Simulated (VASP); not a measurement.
# KF: band edges, masses and strain, part 5 of 8

Aim: the gap of KF, the masses at its band edges and their response to strain. The start is a cell from a database of measured crystal structures.

VASP 6.6.1, plane waves and PAW; the level of theory is named at each step.

So far, least gap on mesh and path (eV): step 3 (bands on a dense mesh, PBE) 6.17; step 5 (bands with spin-orbit coupling, PBE, spin-orbit coupling) 6.14.

## Step 7: Dielectric tensor, Born charges and zone-centre modes (continued)

Level of this step: PBE; plane waves and PAW (K_sv, F) (VASP).

Born effective charge (e), principal values of the symmetric part by kind of site:

```tsv
atom	atoms with these values	low	middle	high	mean
K1	1	1.14	1.14	1.14	1.14
F2	1	-1.14	-1.14	-1.14	-1.14
```

In full for K1:

```
1.14 0.00 0.00
0.00 1.14 0.00
0.00 0.00 1.14
```

Infrared lines, with heights relative to the strongest:

```tsv
position (cm⁻¹)	lines merged	squared mode dipole, relative
187	3	100
```

Transverse limit, no LO-TO splitting. The modes at Γ (shares of kinetic energy by element, %):

```tsv
mode	frequency (cm⁻¹)	symmetry	IR	K %	F %
1	-0.3	acoustic	2.8e-7	67	33
2	-0.3	acoustic	2.8e-7	67	33
3	-0.3	acoustic	2.8e-7	67	33
4	187.2	T1u	0.10	33	67
5	187.2	T1u	0.10	33	67
6	187.2	T1u	0.10	33	67
```

Displacements in mode 4 (187.2 cm⁻¹), the largest set to 1:
```
K1   0.00  0.00 -0.49
F2   0.00  0.00  1.00
```

## Step 8: Bands on the mesh of the strain series

The unstrained gap is taken on the mesh of the strained cells, so that mesh errors cancel.

File INCAR:

```
SYSTEM = KF
PREC = Accurate
ENCUT = 520
EDIFF = 1E-06
NELM = 100
ISMEAR = 0
SIGMA = 0.02
LREAL = .FALSE.
ALGO = Normal
GGA = PE
NBANDS = 20
LORBIT = 11
LWAVE = .FALSE.
LCHARG = .FALSE.
KPAR = 4
ISIF = 2
```

File POSCAR:

```
KF
1.0
    0.0000000000      2.6718500000      2.6718500000
    2.6718500000      0.0000000000      2.6718500000
    2.6718500000      2.6718500000      0.0000000000
K F
1 1
Direct
    0.0000000000      0.0000000000      0.0000000000
    0.5000000000      0.5000000000      0.5000000000
```

File KPOINTS:

```
Automatic mesh
0
Gamma
10 10 10
0 0 0
```

File KPOINTS_OPT:

```
Line mode
16
Line-mode
Reciprocal
  0.00000000   0.00000000   0.00000000 GAMMA
  0.50000000   0.00000000   0.50000000 X

  0.50000000   0.00000000   0.50000000 X
  0.50000000   0.25000000   0.75000000 W

  0.50000000   0.25000000   0.75000000 W
  0.37500000   0.37500000   0.75000000 K

  0.37500000   0.37500000   0.75000000 K
  0.00000000   0.00000000   0.00000000 GAMMA

  0.00000000   0.00000000   0.00000000 GAMMA
  0.50000000   0.50000000   0.50000000 L

  0.50000000   0.50000000   0.50000000 L
  0.62500000   0.25000000   0.62500000 U

  0.62500000   0.25000000   0.62500000 U
  0.50000000   0.25000000   0.75000000 W

  0.50000000   0.25000000   0.75000000 W
  0.50000000   0.50000000   0.50000000 L

  0.50000000   0.50000000   0.50000000 L
  0.37500000   0.37500000   0.75000000 K

  0.62500000   0.25000000   0.62500000 U
  0.50000000   0.00000000   0.50000000 X
```

PAW data sets: K_sv and F (PBE family, release 64).

The run is started by

```bash
> mpirun -np 4 vasp_std
```

What it wrote:

```text
[... set-up lines as in an earlier step ...]
 entering main loop
       N       E                     dE             d eps       ncg     rms          rms(c)
DAV:   1     0.111424921900E+03    0.11142E+03   -0.77173E+03  1880   0.771E+02
DAV:   2    -0.550923665116E+01   -0.11693E+03   -0.10678E+03  2180   0.231E+02
DAV:   3    -0.945452033974E+01   -0.39453E+01   -0.39190E+01  2580   0.373E+01
DAV:   4    -0.955219848036E+01   -0.97678E-01   -0.97649E-01  2484   0.526E+00
DAV:   5    -0.955352873918E+01   -0.13303E-02   -0.13302E-02  2568   0.491E-01    0.633E+00
DAV:   6    -0.831946398181E+01    0.12341E+01   -0.22642E+00  2032   0.111E+01    0.433E+00
DAV:   7    -0.829201922188E+01    0.27445E-01   -0.72741E-02  2180   0.182E+00    0.215E+00
DAV:   8    -0.828668859453E+01    0.53306E-02   -0.41333E-02  2068   0.157E+00    0.263E-01
DAV:   9    -0.828918750770E+01   -0.24989E-02   -0.31293E-03  2368   0.405E-01    0.125E-01
DAV:  11    -0.829006664350E+01   -0.66066E-04   -0.60928E-05  2132   0.655E-02    0.255E-02
DAV:  12    -0.829006894796E+01   -0.23045E-05   -0.61902E-06  2112   0.250E-02    0.341E-03
DAV:  13    -0.829006948545E+01   -0.53749E-06   -0.15935E-06  2088   0.959E-03
   1 F= -.82900695E+01 E0= -.82900695E+01  d E =-.414561E-43
 Start KPOINTS_OPT (optional k-point list driver)
k-point batch [1-47\160]
       N       E                     dE             ncg
DAV:   1    -0.352057802847E+04   -0.28298E+05     1880
DAV:   2    -0.888814826811E+04   -0.53676E+04     2288
DAV:   3    -0.907516475591E+04   -0.18702E+03     2552
DAV:   4    -0.907986400536E+04   -0.46992E+01     2500
DAV:   5    -0.907992814694E+04   -0.64142E-01     2532
DAV:   6    -0.907992970435E+04   -0.15574E-02     2504
DAV:   7    -0.907992977272E+04   -0.68371E-04     2128
DAV:   8    -0.907992977634E+04   -0.36254E-05     1580
DAV:   9    -0.907992977650E+04   -0.15450E-06     1496
[...]
k-point batch [142-160\160]
       N       E                     dE             ncg
DAV:   1     0.144447697823E+05   -0.13211E+05      760
DAV:   2     0.122915781591E+05   -0.21532E+04      940
DAV:   3     0.122167279774E+05   -0.74850E+02     1044
DAV:   4     0.122144459788E+05   -0.22820E+01     1000
DAV:   5     0.122144202702E+05   -0.25709E-01      996
DAV:   6     0.122144192939E+05   -0.97628E-03      988
DAV:   7     0.122144192446E+05   -0.49307E-04      868
DAV:   8     0.122144192419E+05   -0.26340E-05      604
DAV:   9     0.122144192418E+05   -0.12033E-06      576
```

It took 28 s on 4 MPI ranks of AMD EPYC 7R43, shared host; peak memory 0.67 GiB; 1.8 min of CPU time.

Parts of OUTCAR (step 8):

```text
   k-points           NKPTS =     47   k-points in BZ     NKDIM =     47   number of bands    NBANDS=     20

   NELECT =      16.0000    total number of electrons

 E-fermi :  -2.6148

 k-point     2 :       0.1000    0.0000    0.0000
  band No.  band energies     occupation
    ...
      4     -12.1961      2.00000
      5     -12.1961      2.00000
      6      -2.8968      2.00000
      7      -2.8385      2.00000
      8      -2.8385      2.00000
      9       3.6429      0.00000
     10       7.7048      0.00000
     11       8.0108      0.00000
     12       8.0108      0.00000
     13       9.6386      0.00000
    ...

  Total        0.3344355      0.3344355      0.3344355      0.0000000     -0.0000000      0.0000000
  in kB       14.0461326     14.0461326     14.0461326      0.0000000     -0.0000000      0.0000000
  external PRESSURE =      14.0461326 kB  Pullay stress =       0.0000000 kB

  FREE ENERGIE OF THE ION-ELECTRON SYSTEM (eV)
  ---------------------------------------------------
  free  energy   TOTEN  =        -8.2900694855 eV

  energy  without entropy=       -8.2900694855  energy(sigma->0) =       -8.29006949

[... 11 parts as in an earlier step ...]

[... 6 further parts left out ...]
```

Numbers from this step:

```
SCF cycles                        : 13
bands                             : 20
irreducible k-points              : 47
free energy (TOTEN)               : -8.290 eV
Fermi energy                      : -2.615 eV
pressure                          : 1.405 GPa
least gap on mesh and path        : 6.165 eV
least direct gap on mesh and path : 6.165 eV
```

Electronic bands along the path, in eV, zero at the valence-band top; v1 is the highest filled band, c1 the lowest empty one:

```tsv
point	v3	v2	v1	c1	c2	c3	c4
Γ	0.00	0.00	0.00	6.17	10.68	10.68	10.68
0.47 of the way	-0.48	-0.05	-0.05	7.78	9.29	11.98	11.98
X	-0.21	-0.06	-0.06	8.20	10.30	11.81	13.61
0.47 of the way	-0.22	-0.21	-0.09	8.58	10.67	11.13	13.59
W	-0.40	-0.17	-0.17	9.73	9.73	11.20	13.41
0.53 of the way	-0.37	-0.19	-0.17	9.14	10.42	11.12	13.52
K	-0.34	-0.20	-0.20	8.95	10.73	11.07	13.60
0.47 of the way	-0.57	-0.29	-0.09	8.42	9.81	11.75	11.77
Γ	0.00	0.00	0.00	6.17	10.68	10.68	10.68
0.47 of the way	-0.40	-0.16	-0.16	7.51	10.12	11.33	11.33
L	-0.79	-0.35	-0.35	9.07	10.61	12.07	12.07
0.47 of the way	-0.63	-0.30	-0.28	9.28	10.25	11.82	12.47
U	-0.34	-0.20	-0.20	8.95	10.73	11.07	13.60
0.53 of the way	-0.38	-0.19	-0.17	9.20	10.34	11.13	13.50
W	-0.40	-0.17	-0.17	9.73	9.73	11.20	13.41
0.53 of the way	-0.59	-0.29	-0.27	9.36	10.14	11.72	12.63
L	-0.79	-0.35	-0.35	9.07	10.61	12.07	12.07
0.53 of the way	-0.59	-0.29	-0.27	9.31	10.21	11.74	12.58
K	-0.34	-0.20	-0.20	8.95	10.73	11.07	13.60
jump to U	-0.34	-0.20	-0.20	8.95	10.73	11.07	13.60
0.53 of the way	-0.21	-0.13	-0.09	8.39	10.50	11.46	13.62
X	-0.21	-0.06	-0.06	8.20	10.30	11.81	13.61
```

Of the projections kept (K, F), the largest for each band there; the rest of the weight can lie on other orbitals:

```tsv
point	v3	v2	v1	c1	c2	c3	c4
Γ	F 0.99	F 0.99	F 0.99	K 0.70	K 1.00	K 1.00	K 1.00
X	F 0.93	F 0.97	F 0.97	K 1.00	K 0.88	K 0.53	K 1.00
W	F 0.98	F 0.94	F 0.94	K 0.85	K 0.85	K 0.91	K 0.84
K	F 0.96	F 0.93	F 0.97	K 0.89	K 0.76	K 0.88	K 0.93
Γ	F 0.99	F 0.99	F 0.99	K 0.70	K 1.00	K 1.00	K 1.00
L	F 0.97	F 0.98	F 0.98	K 0.62	K 0.85	K 0.90	K 0.90
```

The electronic bands as a text plot (rows in eV, shown from -0.8 to 12.2 only):

```
   11.9 |   +   +++         ++         ++++++        +++++++    +
   11.4 |  +       + +++ +++  ++     ++      ++ +++++       ++ +
   10.8 |++        ++   +       +++++    ++    +        +    ++
   10.3 | ++    +++  + + ++    ++   +++++  ++++ ++   +++ ++++  ++
    9.7 |   +         +    ++++                   +++
    9.2 |    + +    ++ ++++++            +++++++++   +++++++++
    8.7 |     ++   +         +         ++                     ++
    8.1 |    +  +++                                             +
    7.6 |   +                 +       +
    7.0 |  +                   +     +
    6.5 | +                     +  ++
    6.0 |+                       ++
    5.4 |
    4.9 |
    4.3 |
    3.8 |
    3.3 |
    2.7 |
    2.2 |
    1.6 |
    1.1 |
    0.6 |
    0.0 |******************************      ********       *****
   -0.5 |  ******   ************     **************************
         Γ       X    W  K        Γ      L     U  W     L   K|U X
```

On this path the gap is direct, 6.17 eV, with the valence top at Γ and the conduction bottom at Γ.

## Step 9: Strained cell, atoms relaxed, strain hydrostatic -0.5 %

Strain can move atoms inside the cell where symmetry leaves them free, so a relaxation comes before the gap is read.

Changes to INCAR since step 8:

```diff
@@ -10,3 +10,3 @@
 GGA = PE
-NBANDS = 20
+NBANDS = 14
 LORBIT = 11
@@ -15,2 +15,5 @@
 KPAR = 4
+IBRION = 2
+NSW = 30
 ISIF = 2
+EDIFFG = -0.003
```

File POSCAR:

```
KF
1.0
    0.0000000000      2.6584907500      2.6584907500
    2.6584907500      0.0000000000      2.6584907500
    2.6584907500      2.6584907500      0.0000000000
K F
1 1
Direct
    0.0000000000      0.0000000000      0.0000000000
    0.5000000000      0.5000000000      0.5000000000
```

KPOINTS is that of step 8.

The run is started by

```bash
> mpirun -np 4 vasp_std
```

What it wrote:

```text
[... set-up lines as in an earlier step ...]
 entering main loop
       N       E                     dE             d eps       ncg     rms          rms(c)
DAV:   1     0.112444212059E+03    0.11244E+03   -0.83497E+03  1316   0.111E+03
DAV:   2    -0.489785040446E+01   -0.11734E+03   -0.10665E+03  1712   0.297E+02
DAV:   3    -0.940347250388E+01   -0.45056E+01   -0.44822E+01  1700   0.533E+01
DAV:   4    -0.954129963008E+01   -0.13783E+00   -0.13779E+00  1776   0.824E+00
DAV:   5    -0.954277705956E+01   -0.14774E-02   -0.14774E-02  1736   0.892E-01    0.635E+00
DAV:   6    -0.831224247982E+01    0.12305E+01   -0.36885E+00  1442   0.160E+01    0.404E+00
DAV:   7    -0.828445674605E+01    0.27786E-01   -0.76920E-02  1570   0.242E+00    0.233E+00
DAV:   8    -0.828122340531E+01    0.32333E-02   -0.52747E-02  1484   0.239E+00    0.203E-01
DAV:   9    -0.828272680192E+01   -0.15034E-02   -0.49030E-03  1620   0.584E-01    0.121E-01
DAV:  10    -0.828320033201E+01   -0.47353E-03   -0.59347E-04  1498   0.210E-01    0.602E-02
DAV:  11    -0.828334800251E+01   -0.14767E-03   -0.16385E-04  1382   0.103E-01    0.184E-02
DAV:  12    -0.828334230789E+01    0.56946E-05   -0.23039E-05  1628   0.426E-02    0.432E-03
DAV:  13    -0.828334272644E+01   -0.41855E-06   -0.37940E-06  1388   0.173E-02
   1 F= -.82833427E+01 E0= -.82833427E+01  d E =-.828334E+01
 curvature:   0.00 expect dE= 0.000E+00 dE for cont linesearch  0.000E+00
 trial: gam= 0.00000 g(F)=  0.108E-59 g(S)=  0.000E+00 ort = 0.000E+00 (trialstep = 0.100E+01)
 search vector abs. value=  0.100E-09
 reached required accuracy - stopping structural energy minimisation
```

It took 8 s on 4 MPI ranks; peak memory 0.54 GiB; 29 s of CPU time.

From OUTCAR (step 9):

```text
   ENCUT  =  520.0 eV  38.22 Ry    6.18 a.u.   6.99  6.99  6.99*2*pi/ulx,y,z

   NELECT =      16.0000    total number of electrons

 E-fermi :  -2.6690

 k-point     1 :       0.0000    0.0000    0.0000
  band No.  band energies     occupation
    ...
      4     -12.0996      2.00000
      5     -12.0996      2.00000
      6      -2.7627      2.00000
      7      -2.7627      2.00000
      8      -2.7627      2.00000
      9       3.4815      0.00000
     10       7.9571      0.00000
     11       7.9571      0.00000
     12       7.9571      0.00000
     13       9.6491      0.00000
    ...

  Total        0.4609593      0.4609593      0.4609593      0.0000000      0.0000000      0.0000000
  in kB       19.6534022     19.6534022     19.6534022      0.0000000      0.0000000      0.0000000
  external PRESSURE =      19.6534022 kB  Pullay stress =       0.0000000 kB

 POSITION                                       TOTAL-FORCE (eV/Angst)
 -----------------------------------------------------------------------------------
      0.00000      0.00000      0.00000        -0.000000      0.000000      0.000000
      2.65849      2.65849      2.65849         0.000000     -0.000000     -0.000000
 -----------------------------------------------------------------------------------
    total drift:                                0.000000      0.000000      0.000000

  FREE ENERGIE OF THE ION-ELECTRON SYSTEM (eV)
  ---------------------------------------------------
  free  energy   TOTEN  =        -8.2833427264 eV

  energy  without entropy=       -8.2833427264  energy(sigma->0) =       -8.28334273

[... 5 parts as in an earlier step ...]

[... 12 further parts left out ...]
```

CONTCAR:

```
KF
   1.00000000000000
     0.0000000000000000    2.6584907499999999    2.6584907499999999
     2.6584907499999999    0.0000000000000000    2.6584907499999999
     2.6584907499999999    2.6584907499999999    0.0000000000000000
  K               F
     1     1
Direct
     0.0000000000000000    0.0000000000000000    0.0000000000000000
     0.5000000000000000    0.5000000000000000    0.5000000000000000
```

The forces vanish from the start, and no atom moves.

Numbers from this step:

- bands: 14
- free energy (TOTEN): -8.283 eV
- Fermi energy: -2.669 eV
- pressure: 1.965 GPa
- gap on the k-mesh: 6.244 eV
- least direct gap on the k-mesh: 6.244 eV

(Part 5 of 8 ends here.)

[Lines on the potential files, build, host, timing and source positions are cut from VASP's logs without a mark.]

[Logs are printed without paths, hosts, clocks, repeated set-up lines and the standing remarks that a program may print on its own settings, such as how far it seeks lower states.]

[Hosts, paths, dates, database ids (printed as entryN), source tags and the programs' standing remarks are cut or masked in the printed files.]

[In band tables of VASP the shares of atoms and orbitals are scaled to a sum of 1 inside the atoms' spheres.]
